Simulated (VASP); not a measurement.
# TaRu (Pm-3m) in VASP: single point with PBEsol

Aim: the single point of TaRu with PBEsol.

All numbers are computed with VASP 6.6.1; they aren't measurements. Logs are shortened: lines on timing, memory, paths and dates and some standing lists are left out, and cuts for length are marked.

### Step 1. The cell of the first run

The structure is cubic, space group Pm-3m (No. 221). The conventional cell has a = 3.187 Å, b = 3.187 Å, c = 3.187 Å, α = 90.00°, β = 90.00°, γ = 90.00°. Ta (site symmetry m-3m) has 8 Ru at 2.76 Å and 6 Ta at 3.19 Å within 3.6 Å. Within 3.6 Å of Ru (site symmetry m-3m) lie 8 Ta at 2.76 Å and 6 Ru at 3.19 Å.

### Step 2. Single point, PBEsol

Contents of INCAR:

```
PREC = Accurate ; ENCUT = 500
EDIFF = 1E-6 ; ISMEAR = -1
SIGMA = 0.0272 ; LREAL = F
LASPH = T ; NELM = 120
ALGO = Normal ; ISIF = 2
LWAVE = F ; LCHARG = F
GGA = PS ; NBANDS = 20
GGA_COMPAT = F
```

Contents of KPOINTS:

```
Automatic mesh
0
Gamma
  8 8 8
```

Contents of POSCAR:

```
TaRu
1.0
    3.1870000000      0.0000000000      0.0000000000
    0.0000000000      3.1870000000      0.0000000000
    0.0000000000      0.0000000000      3.1870000000
Ta Ru
1 1
Direct
    0.5000000000      0.5000000000      0.5000000000
    0.0000000000      0.0000000000      0.0000000000
```

Potentials or basis: VASP PAW PBE potentials, release 64 (Ta_pv, Ru_pv).

The run is started by

```
cat potpaw_PBE.64/Ta_pv/POTCAR potpaw_PBE.64/Ru_pv/POTCAR > POTCAR
mpirun -np 1 vasp_std > vasp.out
```

OUTCAR:

```text
PREC = Accurate
   ENCUT = 500
   EDIFF = 1E-6
   ISMEAR = -1
   LREAL = F
   LASPH = T
   NELM = 120
   ISIF = 2
   GGA = PS

 ion  position               nearest neighbor table
   1  0.500  0.500  0.500-   2 2.76   2 2.76   2 2.76   2 2.76   2 2.76   2 2.76   2 2.76   2 2.76

   2  0.000  0.000  0.000-   1 2.76   1 2.76   1 2.76   1 2.76   1 2.76   1 2.76   1 2.76   1 2.76

  LATTYP: Found a simple cubic cell.
 ALAT       =     3.1870000000

  Lattice vectors:

 A1 = (   3.1870000000,   0.0000000000,   0.0000000000)
 A2 = (   0.0000000000,   3.1870000000,   0.0000000000)
 A3 = (   0.0000000000,   0.0000000000,   3.1870000000)

Analysis of symmetry for initial positions (statically):
=====================================================================
 Subroutine PRICEL returns:
 Original cell was already a primitive cell.

 Routine SETGRP: Setting up the symmetry group for a
 simple cubic supercell.

 Subroutine GETGRP returns: Found 48 space group operations
 (whereof 48 operations were pure point group operations)
 out of a pool of 48 trial point group operations.

The static configuration has the point symmetry O_h .

Analysis of symmetry for dynamics (positions and initial velocities):
=====================================================================
 Subroutine PRICEL returns:
 Original cell was already a primitive cell.

 Routine SETGRP: Setting up the symmetry group for a
 simple cubic supercell.

 Subroutine GETGRP returns: Found 48 space group operations
 (whereof 48 operations were pure point group operations)
 out of a pool of 48 trial point group operations.

The dynamic configuration has the point symmetry O_h .

 Subroutine INISYM returns: Found 48 space group operations
 (whereof 48 operations are pure point group operations),
 and found     1 'primitive' translations

----------------------------------------------------------------------------------------

                                     Primitive cell

  volume of cell :      32.3703

  direct lattice vectors                    reciprocal lattice vectors
     3.187000000  0.000000000  0.000000000     0.313774710  0.000000000  0.000000000
     0.000000000  3.187000000  0.000000000     0.000000000  0.313774710  0.000000000
     0.000000000  0.000000000  3.187000000     0.000000000  0.000000000  0.313774710

  length of vectors
     3.187000000  3.187000000  3.187000000     0.313774710  0.313774710  0.313774710

  position of ions in fractional coordinates (direct lattice)
     0.500000000  0.500000000  0.500000000
     0.000000000  0.000000000  0.000000000

  ion indices of the primitive-cell ions
   primitive index   ion index
                 1           1
                 2           2

----------------------------------------------------------------------------------------

 KPOINTS: Automatic mesh

Automatic generation of k-mesh.
 Grid dimensions read from file:
 generate k-points for:    8    8    8

 Generating k-lattice:

  Cartesian coordinates                     Fractional coordinates (reciprocal lattice)
     0.039221839  0.000000000  0.000000000     0.125000000  0.000000000  0.000000000
     0.000000000  0.039221839  0.000000000     0.000000000  0.125000000  0.000000000
     0.000000000  0.000000000  0.039221839     0.000000000  0.000000000  0.125000000

  Length of vectors
     0.039221839  0.039221839  0.039221839

  Shift w.r.t. Gamma in fractional coordinates (k-lattice)
     0.000000000  0.000000000  0.000000000

 Subroutine IBZKPT returns following result:
 ===========================================

 Found     35 irreducible k-points:

 Following reciprocal coordinates:
            Coordinates               Weight
  0.000000  0.000000  0.000000      1.000000
  0.125000  0.000000  0.000000      6.000000
  0.250000  0.000000  0.000000      6.000000
  0.375000  0.000000  0.000000      6.000000
  0.500000  0.000000  0.000000      3.000000
  0.125000  0.125000  0.000000     12.000000
[... 16 lines left out ...]
  0.375000  0.375000  0.125000     24.000000
  0.500000  0.375000  0.125000     24.000000
 [... further k-points ...]
   k-points           NKPTS =     35   k-points in BZ     NKDIM =     35   number of bands    NBANDS=     20
   number of dos      NEDOS =    301   number of ions     NIONS =      2
   total plane-waves  NPLWV =  13824
   dimension x,y,z NGX =    24 NGY =   24 NGZ =   24
   dimension x,y,z NGXF=    48 NGYF=   48 NGZF=   48
   ions per type =               1   1
   NGX,Y,Z   is equivalent  to a cutoff of  12.52, 12.52, 12.52 a.u.
   NGXF,Y,Z  is equivalent  to a cutoff of  25.04, 25.04, 25.04 a.u.
 SYSTEM =  unknown system
   PREC   = accura    normal or accurate (medium, high low for compatibility)
   ISTART =      0    job   : 0-new  1-cont  2-samecut
   ICHARG =      2    charge: 1-file 2-atom 10-const
   ISPIN  =      1    spin polarized calculation?
   LNONCOLLINEAR =      F non collinear calculations
   LSORBIT =      F    spin-orbit coupling
   LASPH  =      T    aspherical Exc in radial PAW
   ENCUT  =  500.0 eV  36.75 Ry    6.06 a.u.   5.81  5.81  5.81*2*pi/ulx,y,z
   NELM   =    120;   NELMIN=  2; NELMDL= -5     # of ELM steps
   EDIFF  = 0.1E-05   stopping-criterion for ELM
   LREAL  =      F    real-space projection
   EDIFFG = 0.1E-04   stopping-criterion for IOM
   NSW    =      0    number of steps for IOM
   IBRION =     -1    ionic relax: 0-MD 1-quasi-New 2-CG
   NFREE  =      0    steps in history (QN), initial steepest desc. (CG)
   ISIF   =      2    stress and relaxation
   ISYM   =      2    0-nonsym 1-usesym 2-fastsym
   POTIM  = 0.5000    time-step for ionic-motion
   TEBEG  =    0.0;   TEEND  =   0.0 temperature during run
   PSTRESS=    0.0 pullay stress
   NELECT =      25.0000    total number of electrons
   NUPDOWN=      -1.0000    fix difference up-down
   EMIN   =  10.00;   EMAX   =-10.00  energy-range for DOS
   EFERMI =   0.00;   METHOD = LEGACY
   ISMEAR =    -1;   SIGMA  =   0.03  broadening in eV -4-tet -1-fermi 0-gaus
   EFERMI_NEDOS =   21; number of points for ismear=-14 and -15
   IALGO  =     38    algorithm
   IMIX   =      4    mixing-type and parameters
     AMIX     =   0.40;   BMIX     =  1.00
     AMIX_MAG =   1.60;   BMIX_MAG =  1.00
  volume/ion in A,a.u.               =      16.19       109.22
  Fermi-wavevector in a.u.,A,eV,Ry     =   1.502010  2.838387 30.695199  2.256033
  Thomas-Fermi vector in A             =   2.613306
   LORBIT       =      0    0 simple, 1 ext, 2 COOP (PROOUT), +10 PAW based schemes
   GGA     = PS    functional components
   LHFCALC =     F    Hartree Fock is set to
   AEXX    =    0.0000 exact exchange contribution
   IVDW    =     0    specifies the selected vdW correction
   LEPSILON=     F    determine dielectric tensor
   LRPA    =     F    only Hartree local field effects (RPA)
 non-spin polarized calculation
  energy-cutoff  :      500.00
  volume of cell :       32.37
 maximum number of plane-waves:       840
 NGX is ok and might be reduce to    24
   NGX = 11   NGY = 11   NGZ = 11

 number of electron      24.9999993 magnetization

 Free energy of the ion-electron system (eV)
  ---------------------------------------------------
  ext. energy  EPLUGINS =         0.00000000
  ---------------------------------------------------
  free energy    TOTEN  =       -23.18195414 eV

  energy without entropy =      -23.17287197  energy(sigma->0) =      -23.17741306

 E-fermi :   9.1263     XC(G=0): -13.2676

 val. band max:        9.1198331051   @ k =   0.5000   0.3750   0.1250
 cond. band min:       9.1561507330   @ k =   0.5000   0.2500   0.1250
 fundamental gap:      0.0363176279
 Fermi energy:         9.1263227449

 k-point     1 :       0.0000    0.0000    0.0000
  band No.  band energies     occupation
      1     -33.9670      2.00000
      2     -33.9670      2.00000
      3     -33.9670      2.00000
      4     -25.8917      2.00000
      5     -25.8917      2.00000
      6     -25.8917      2.00000
[... 12 lines left out ...]
     19      17.0601      0.00000
     20      17.0601      0.00000

 k-point     2 :       0.1250    0.0000    0.0000
  band No.  band energies     occupation
      1     -33.9805      2.00000
      2     -33.9645      2.00000
      3     -33.9645      2.00000
      4     -25.9396      2.00000
      5     -25.8917      2.00000
      6     -25.8917      2.00000
[... 12 lines left out ...]
     19      18.4098      0.00000
     20      18.4098      0.00000

 k-point     3 :       0.2500    0.0000    0.0000
  band No.  band energies     occupation
      1     -34.0129      2.00000
      2     -33.9582      2.00000
      3     -33.9582      2.00000
      4     -26.0537      2.00000
      5     -25.8917      2.00000
      6     -25.8917      2.00000
[... 12 lines left out ...]
     19      19.4385      0.00000
     20      20.9804      0.00000

 k-point     4 :       0.3750    0.0000    0.0000
  band No.  band energies     occupation
      1     -34.0450      2.00000
      2     -33.9519      2.00000
      3     -33.9519      2.00000
      4     -26.1656      2.00000
      5     -25.8917      2.00000
      6     -25.8917      2.00000
[... 12 lines left out ...]
     19      19.4314      0.00000
     20      22.0026      0.00000

 k-point     5 :       0.5000    0.0000    0.0000
  band No.  band energies     occupation
      1     -34.0583      2.00000
      2     -33.9493      2.00000
      3     -33.9493      2.00000
      4     -26.2114      2.00000
      5     -25.8916      2.00000
      6     -25.8916      2.00000
[... 12 lines left out ...]
     19      19.4311      0.00000
     20      22.0010      0.00000

 k-point     6 :       0.1250    0.1250    0.0000
  band No.  band energies     occupation
      1     -33.9819      2.00000
      2     -33.9751      2.00000
      3     -33.9620      2.00000
      4     -25.9476      2.00000
      5     -25.9280      2.00000
      6     -25.8910      2.00000
[... 12 lines left out ...]
     19      17.7229      0.00000
     20      19.2240      0.00000

 k-point     7 :       0.2500    0.1250    0.0000
  band No.  band energies     occupation
      1     -34.0129      2.00000
      2     -33.9732      2.00000
      3     -33.9562      2.00000
      4     -26.0493      2.00000
      5     -25.9319      2.00000
      6     -25.8895      2.00000
[... 12 lines left out ...]
     19      19.4235      0.00000
     20      19.6355      0.00000
[... 277 lines left out ...]
 k-point    20 :       0.2500    0.2500    0.1250
  band No.  band energies     occupation
      1     -34.0146      2.00000
      2     -34.0045      2.00000
      3     -33.9672      2.00000
      4     -26.0446      2.00000
      5     -26.0151      2.00000
      6     -25.9248      2.00000
[... 12 lines left out ...]
     19      18.2428      0.00000
     20      19.4350      0.00000

 k-point    21 :       0.3750    0.2500    0.1250
  band No.  band energies     occupation
      1     -34.0473      2.00000
      2     -34.0074      2.00000
      3     -33.9625      2.00000
      4     -26.1278      2.00000
      5     -26.0167      2.00000
      6     -25.9185      2.00000
[... 12 lines left out ...]
     19      19.1681      0.00000
     20      19.4414      0.00000

 k-point    22 :       0.5000    0.2500    0.1250
  band No.  band energies     occupation
      1     -34.0624      2.00000
      2     -34.0071      2.00000
      3     -33.9604      2.00000
      4     -26.1665      2.00000
      5     -26.0130      2.00000
      6     -25.9155      2.00000
[... 12 lines left out ...]
     19      19.4283      0.00000
     20      19.8839      0.00000

 k-point    23 :       0.3750    0.3750    0.1250
  band No.  band energies     occupation
      1     -34.0503      2.00000
      2     -34.0453      2.00000
      3     -33.9580      2.00000
      4     -26.1142      2.00000
      5     -26.0996      2.00000
      6     -25.9113      2.00000
[... 12 lines left out ...]
     19      18.2951      0.00000
     20      19.4298      0.00000

 k-point    24 :       0.5000    0.3750    0.1250
  band No.  band energies     occupation
      1     -34.0643      2.00000
      2     -34.0481      2.00000
      3     -33.9561      2.00000
      4     -26.1434      2.00000
      5     -26.0988      2.00000
      6     -25.9082      2.00000
[... 12 lines left out ...]
     19      18.2776      0.00000
     20      19.4218      0.00000

 [... further k-points ...]

------------------------ aborting loop because EDIFF is reached ----------------------------------------

  FORCE on cell =-STRESS in cart. coord.  units (eV):
  Direction    XX          YY          ZZ          XY          YZ          ZX
  --------------------------------------------------------------------------------------
  -------------------------------------------------------------------------------------
  Total       -2.1594673     -2.1594673     -2.1594673      0.0000000      0.0000000     -0.0000000
  in kB     -106.8835857   -106.8835857   -106.8835857      0.0000000      0.0000000     -0.0000000
  external PRESSURE =    -106.8835857 kB  Pullay stress =       0.0000000 kB

 VOLUME and BASIS-vectors are now :
 -----------------------------------------------------------------------------
  energy-cutoff  :      500.00
  volume of cell :       32.37
      direct lattice vectors                 reciprocal lattice vectors
     3.187000000  0.000000000  0.000000000     0.313774710  0.000000000  0.000000000
     0.000000000  3.187000000  0.000000000     0.000000000  0.313774710  0.000000000
     0.000000000  0.000000000  3.187000000     0.000000000  0.000000000  0.313774710

 POSITION                                       TOTAL-FORCE (eV/Angst)
 -----------------------------------------------------------------------------------
      1.59350      1.59350      1.59350         0.000000      0.000000      0.000000
      0.00000      0.00000      0.00000         0.000000      0.000000      0.000000
 -----------------------------------------------------------------------------------
    total drift:                                0.000000      0.000000     -0.000000

  FREE ENERGIE OF THE ION-ELECTRON SYSTEM (eV)
  ---------------------------------------------------
  free  energy   TOTEN  =       -23.1819541448 eV

  energy  without entropy=      -23.1728719719  energy(sigma->0) =      -23.17741306
```

It took 8.5 s on 1 thread of Intel Xeon 8481C, shared host; peak memory 0.15 GiB.

Results:

```
Free energy            : -23.1820 eV
Pressure               : -10.7 GPa
Band gap on the k mesh : zero (an odd number of electrons rules out a gap without spin polarisation)
```

Levels at points of the mesh, in eV from the Fermi level:
```tsv
k point	band 11	band 12	band 13	band 14	band 15	band 16
(0.00, 0.00, 0.00)	-2.33	-2.33	0.98	0.98	3.99	3.99
(0.50, 0.00, 0.00)	-2.32	-2.32	-1.35	-0.04	-0.04	0.78
(0.50, 0.50, 0.00)	-0.35	0.08	0.49	0.49	1.59	4.00
(0.50, 0.50, 0.50)	-2.93	-2.93	-0.27	-0.27	4.18	4.18
```

Caveat: the cell stands under tension; the PAW data sets were made with another functional, which shifts forces and pressure a little; spin-orbit coupling is left out, which moves the levels of the heavy elements.

The gap in the log of VASP goes by the Fermi energy; the results here count the filled bands.